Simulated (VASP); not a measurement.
# RbLuS2 (R-3m) in VASP: single point with PBEsol

Aim: the single point of RbLuS2 with PBEsol.

All numbers are computed with VASP 6.6.1; they aren't measurements. Logs are shortened: lines on timing, memory, paths and dates and some standing lists are left out, and cuts for length are marked.

## Step 1: The cell of the first run

The structure is trigonal, space group R-3m (No. 166). Conventional cell: a = 3.935 Å, b = 3.935 Å, c = 22.618 Å, α = 90.00°, β = 90.00°, γ = 120.00°. Within 4.5 Å of Rb (site symmetry -3m) lie 6 S at 3.26 Å and 6 Rb at 3.93 Å and 6 Lu at 4.40 Å. Lu (site symmetry -3m) has 6 S at 2.69 Å within 3.5 Å. S (site symmetry 3m) has 3 Lu at 2.69 Å and 3 Rb at 3.26 Å within 3.5 Å.

## Step 2: Single point, PBEsol

Contents of INCAR:

```
SYSTEM = RbLuS2
  PREC = Accurate
  ENCUT = 520
  EDIFF = 1E-6
  ISMEAR = -1
  SIGMA = 0.05
  LREAL = .FALSE.
  LASPH = .TRUE.
  NELM = 80
  ALGO = Normal
  ISIF = 2
  LWAVE = .FALSE.
  LCHARG = .FALSE.
  GGA = PS
  NBANDS = 31
```

Contents of KPOINTS:

```
regular mesh
0
G
  10 10 10
  0 0 0
```

Contents of POSCAR:

```
RbLuS2
1.0
    1.9673883535      1.1358721955      7.5393574671
   -1.9673883535      1.1358721955      7.5393574671
    0.0000000000     -2.2717443910      7.5393574671
Rb Lu S
1 1 2
Direct
    0.0000000000      0.0000000000      0.0000000000
    0.5000000000      0.5000000000      0.5000000000
    0.2302354445      0.2302354445      0.2302354445
    0.7697645555      0.7697645555      0.7697645555
```

Potentials or basis: VASP PAW PBE potentials, release 64 (Rb_sv, Lu, S).

Launch:

```
$ cat potpaw_PBE.64/Rb_sv/POTCAR potpaw_PBE.64/Lu/POTCAR potpaw_PBE.64/S/POTCAR > POTCAR
$ mpirun -np 1 vasp_std > vasp.out
```

OUTCAR:

```text
SYSTEM = RbLuS2
   PREC = Accurate
   ENCUT = 520
   EDIFF = 1E-6
   ISMEAR = -1
   LREAL = .FALSE.
   LASPH = .TRUE.
   NELM = 80
   ISIF = 2
   GGA = PS

 ion  position               nearest neighbor table
   1  0.000  0.000  0.000-   4 3.26   4 3.26   3 3.26   3 3.26   4 3.26   3 3.26   2 4.40   2 4.40
                             2 4.40   2 4.40   2 4.40   2 4.40
   2  0.500  0.500  0.500-   3 2.69   3 2.69   4 2.69   4 2.69   3 2.69   4 2.69   1 4.40   1 4.40
                             1 4.40   1 4.40   1 4.40   1 4.40
   3  0.230  0.230  0.230-   2 2.69   2 2.69   2 2.69   1 3.26   1 3.26   1 3.26
   4  0.770  0.770  0.770-   2 2.69   2 2.69   2 2.69   1 3.26   1 3.26   1 3.26

  LATTYP: Found a trigonal (rhomboedric) cell.
 ALAT       =     7.8741814555
 COS(alpha) =     0.8751468940

  Lattice vectors:

 A1 = (   1.9673883535,   1.1358721955,   7.5393574671)
 A2 = (  -1.9673883535,   1.1358721955,   7.5393574671)
 A3 = (   0.0000000000,  -2.2717443910,   7.5393574671)

Analysis of symmetry for initial positions (statically):
=====================================================================
 Subroutine PRICEL returns:
 Original cell was already a primitive cell.

 Routine SETGRP: Setting up the symmetry group for a
 trigonal (rhombohedral) supercell.

 Subroutine GETGRP returns: Found 12 space group operations
 (whereof 12 operations were pure point group operations)
 out of a pool of 12 trial point group operations.

The static configuration has the point symmetry D_3d.

Analysis of symmetry for dynamics (positions and initial velocities):
=====================================================================
 Subroutine PRICEL returns:
 Original cell was already a primitive cell.

 Routine SETGRP: Setting up the symmetry group for a
 trigonal (rhombohedral) supercell.

 Subroutine GETGRP returns: Found 12 space group operations
 (whereof 12 operations were pure point group operations)
 out of a pool of 12 trial point group operations.

The dynamic configuration has the point symmetry D_3d.

 Subroutine INISYM returns: Found 12 space group operations
 (whereof 12 operations are pure point group operations),
 and found     1 'primitive' translations

----------------------------------------------------------------------------------------

                                     Primitive cell

  volume of cell :     101.0893

  direct lattice vectors                    reciprocal lattice vectors
     1.967388354  1.135872195  7.539357467     0.254144028  0.146730123  0.044212433
    -1.967388354  1.135872195  7.539357467    -0.254144028  0.146730123  0.044212433
     0.000000000 -2.271744391  7.539357467     0.000000000 -0.293460245  0.044212433

  length of vectors
     7.874181456  7.874181456  7.874181456     0.296772059  0.296772059  0.296772059

  position of ions in fractional coordinates (direct lattice)
     0.000000000  0.000000000  0.000000000
     0.500000000  0.500000000  0.500000000
     0.230235445  0.230235445  0.230235445
     0.769764555  0.769764555  0.769764555

  ion indices of the primitive-cell ions
   primitive index   ion index
                 1           1
                 2           2
                 3           3
                 4           4

----------------------------------------------------------------------------------------

 KPOINTS: regular mesh

Automatic generation of k-mesh.
 Grid dimensions read from file:
 generate k-points for:   10   10   10

 Generating k-lattice:

  Cartesian coordinates                     Fractional coordinates (reciprocal lattice)
     0.025414403  0.014673012  0.004421243     0.100000000  0.000000000 -0.000000000
    -0.025414403  0.014673012  0.004421243     0.000000000  0.100000000 -0.000000000
     0.000000000 -0.029346025  0.004421243    -0.000000000 -0.000000000  0.100000000

  Length of vectors
     0.029677206  0.029677206  0.029677206

  Shift w.r.t. Gamma in fractional coordinates (k-lattice)
     0.000000000  0.000000000  0.000000000

 Subroutine IBZKPT returns following result:
 ===========================================

 Found    116 irreducible k-points:

 Following reciprocal coordinates:
            Coordinates               Weight
  0.000000  0.000000  0.000000      1.000000
  0.100000  0.000000 -0.000000      6.000000
  0.200000  0.000000 -0.000000      6.000000
  0.300000  0.000000  0.000000      6.000000
  0.400000  0.000000 -0.000000      6.000000
  0.500000 -0.000000 -0.000000      3.000000
[... 16 lines left out ...]
  0.300000  0.300000  0.000000      6.000000
  0.400000  0.300000  0.000000     12.000000
 [... further k-points ...]
   k-points           NKPTS =    116   k-points in BZ     NKDIM =    116   number of bands    NBANDS=     31
   number of dos      NEDOS =    301   number of ions     NIONS =      4
   total plane-waves  NPLWV = 216000
   dimension x,y,z NGX =    60 NGY =   60 NGZ =   60
   dimension x,y,z NGXF=   120 NGYF=  120 NGZF=  120
   ions per type =               1   1   2
   NGX,Y,Z   is equivalent  to a cutoff of  12.67, 12.67, 12.67 a.u.
   NGXF,Y,Z  is equivalent  to a cutoff of  25.34, 25.34, 25.34 a.u.
 SYSTEM =  RbLuS2
   PREC   = accura    normal or accurate (medium, high low for compatibility)
   ISTART =      0    job   : 0-new  1-cont  2-samecut
   ICHARG =      2    charge: 1-file 2-atom 10-const
   ISPIN  =      1    spin polarized calculation?
   LNONCOLLINEAR =      F non collinear calculations
   LSORBIT =      F    spin-orbit coupling
   LASPH  =      T    aspherical Exc in radial PAW
   ENCUT  =  520.0 eV  38.22 Ry    6.18 a.u.  14.64 14.64 14.64*2*pi/ulx,y,z
   NELM   =     80;   NELMIN=  2; NELMDL= -5     # of ELM steps
   EDIFF  = 0.1E-05   stopping-criterion for ELM
   LREAL  =      F    real-space projection
   EDIFFG = 0.1E-04   stopping-criterion for IOM
   NSW    =      0    number of steps for IOM
   IBRION =     -1    ionic relax: 0-MD 1-quasi-New 2-CG
   NFREE  =      0    steps in history (QN), initial steepest desc. (CG)
   ISIF   =      2    stress and relaxation
   ISYM   =      2    0-nonsym 1-usesym 2-fastsym
   POTIM  = 0.5000    time-step for ionic-motion
   TEBEG  =    0.0;   TEEND  =   0.0 temperature during run
   PSTRESS=    0.0 pullay stress
   NELECT =      46.0000    total number of electrons
   NUPDOWN=      -1.0000    fix difference up-down
   EMIN   =  10.00;   EMAX   =-10.00  energy-range for DOS
   EFERMI =   0.00;   METHOD = LEGACY
   ISMEAR =    -1;   SIGMA  =   0.05  broadening in eV -4-tet -1-fermi 0-gaus
   EFERMI_NEDOS =   21; number of points for ismear=-14 and -15
   IALGO  =     38    algorithm
   IMIX   =      4    mixing-type and parameters
     AMIX     =   0.40;   BMIX     =  1.00
     AMIX_MAG =   1.60;   BMIX_MAG =  1.00
  volume/ion in A,a.u.               =      25.27       170.55
  Fermi-wavevector in a.u.,A,eV,Ry     =   1.259193  2.379530 21.572958  1.585568
  Thomas-Fermi vector in A             =   2.392765
   LORBIT       =      0    0 simple, 1 ext, 2 COOP (PROOUT), +10 PAW based schemes
   GGA     = PS    functional components
   LHFCALC =     F    Hartree Fock is set to
   AEXX    =    0.0000 exact exchange contribution
   IVDW    =     0    specifies the selected vdW correction
   LEPSILON=     F    determine dielectric tensor
   LRPA    =     F    only Hartree local field effects (RPA)
 non-spin polarized calculation
  energy-cutoff  :      520.00
  volume of cell :      101.09
 maximum number of plane-waves:      2765
   NGX = 29   NGY = 29   NGZ = 29

 number of electron      46.0000000 magnetization

 Free energy of the ion-electron system (eV)
  ---------------------------------------------------
  ext. energy  EPLUGINS =         0.00000000
  ---------------------------------------------------
  free energy    TOTEN  =       -22.12310927 eV

  energy without entropy =      -22.12310927  energy(sigma->0) =      -22.12310927

 E-fermi :   2.9822     XC(G=0):  -9.5881

 val. band max:        1.9489730416   @ k =   0.0000   0.0000   0.0000
 cond. band min:       4.0214966620   @ k =   0.5000   0.5000  -0.0000
 fundamental gap:      2.0725236204
 Fermi energy:         2.9821937004

 k-point     1 :       0.0000    0.0000    0.0000
  band No.  band energies     occupation
      1     -52.9745      2.00000
      2     -24.0264      2.00000
      3     -23.7210      2.00000
      4     -23.6039      2.00000
      5     -23.6039      2.00000
      6      -9.9007      2.00000
[... 23 lines left out ...]
     30       7.6241      0.00000
     31       8.3977      0.00000

 k-point     2 :       0.1000    0.0000   -0.0000
  band No.  band energies     occupation
      1     -52.9742      2.00000
      2     -24.0197      2.00000
      3     -23.7182      2.00000
      4     -23.6175      2.00000
      5     -23.6068      2.00000
      6      -9.8397      2.00000
[... 23 lines left out ...]
     30       8.2422      0.00000
     31       8.5026      0.00000

 k-point     3 :       0.2000    0.0000   -0.0000
  band No.  band energies     occupation
      1     -52.9733      2.00000
      2     -24.0019      2.00000
      3     -23.7108      2.00000
      4     -23.6530      2.00000
      5     -23.6145      2.00000
      6      -9.6736      2.00000
[... 23 lines left out ...]
     30       7.9287      0.00000
     31       9.1558      0.00000

 k-point     4 :       0.3000    0.0000    0.0000
  band No.  band energies     occupation
      1     -52.9723      2.00000
      2     -23.9798      2.00000
      3     -23.7039      2.00000
      4     -23.6941      2.00000
      5     -23.6241      2.00000
      6      -9.4952      2.00000
[... 635 lines left out ...]
     30       8.7923      0.00000
     31       8.8667      0.00000

 k-point    23 :       0.3000    0.3000    0.0000
  band No.  band energies     occupation
      1     -52.9723      2.00000
      2     -23.9798      2.00000
      3     -23.7036      2.00000
      4     -23.6944      2.00000
      5     -23.6241      2.00000
      6      -9.5703      2.00000
[... 23 lines left out ...]
     30       8.5598      0.00000
     31       8.7424      0.00000

 k-point    24 :       0.4000    0.3000    0.0000
  band No.  band energies     occupation
      1     -52.9717      2.00000
      2     -23.9672      2.00000
      3     -23.7155      2.00000
      4     -23.6955      2.00000
      5     -23.6354      2.00000
      6      -9.4420      2.00000
[... 23 lines left out ...]
     30       8.7309      0.00000
     31       8.9859      0.00000

 [... further k-points ...]

------------------------ aborting loop because EDIFF is reached ----------------------------------------

  FORCE on cell =-STRESS in cart. coord.  units (eV):
  Direction    XX          YY          ZZ          XY          YZ          ZX
  --------------------------------------------------------------------------------------
  -------------------------------------------------------------------------------------
  Total        0.0851790      0.0851790      0.1332365      0.0000000      0.0000000      0.0000000
  in kB        1.3500129      1.3500129      2.1116834      0.0000000      0.0000000      0.0000000
  external PRESSURE =       1.6039031 kB  Pullay stress =       0.0000000 kB

 VOLUME and BASIS-vectors are now :
 -----------------------------------------------------------------------------
  energy-cutoff  :      520.00
  volume of cell :      101.09
      direct lattice vectors                 reciprocal lattice vectors
     1.967388354  1.135872195  7.539357467     0.254144028  0.146730123  0.044212433
    -1.967388354  1.135872195  7.539357467    -0.254144028  0.146730123  0.044212433
     0.000000000 -2.271744391  7.539357467     0.000000000 -0.293460245  0.044212433

 POSITION                                       TOTAL-FORCE (eV/Angst)
 -----------------------------------------------------------------------------------
      0.00000      0.00000      0.00000         0.000000      0.000000      0.000000
      0.00000      0.00000     11.30904         0.000000      0.000000     -0.000000
      0.00000      0.00000      5.20748         0.000000     -0.000000      0.023853
      0.00000      0.00000     17.41059         0.000000      0.000000     -0.023853
 -----------------------------------------------------------------------------------
    total drift:                               -0.000000      0.000000      0.000000

  FREE ENERGIE OF THE ION-ELECTRON SYSTEM (eV)
  ---------------------------------------------------
  free  energy   TOTEN  =       -22.1231092698 eV

  energy  without entropy=      -22.1231092697  energy(sigma->0) =      -22.12310927
```

Wall time 21 min (1 thread of AMD EPYC 7R43 (Zen 3), shared host); peak memory 0.68 GiB.

Results:

```
Free energy            : -22.1231 eV
Pressure               : 0.2 GPa
Largest force          : 0.024 eV/Å
Band gap on the k mesh : 2.07 eV (least direct gap 2.92 eV)
```

Forces on the atoms (eV/Å):
```
Rb   0.000  0.000  0.000
Lu   0.000  0.000  0.000
S    0.000  0.000  0.024
S    0.000  0.000 -0.024
```

Stress tensor (GPa, compression positive):
```
0.14 0.00 0.00
0.00 0.14 0.00
0.00 0.00 0.21
```

Caveat: the PAW data sets were made with another functional, which shifts forces and pressure a little; spin-orbit coupling is left out, which moves the levels of the heavy elements. A k mesh can miss the band edges.
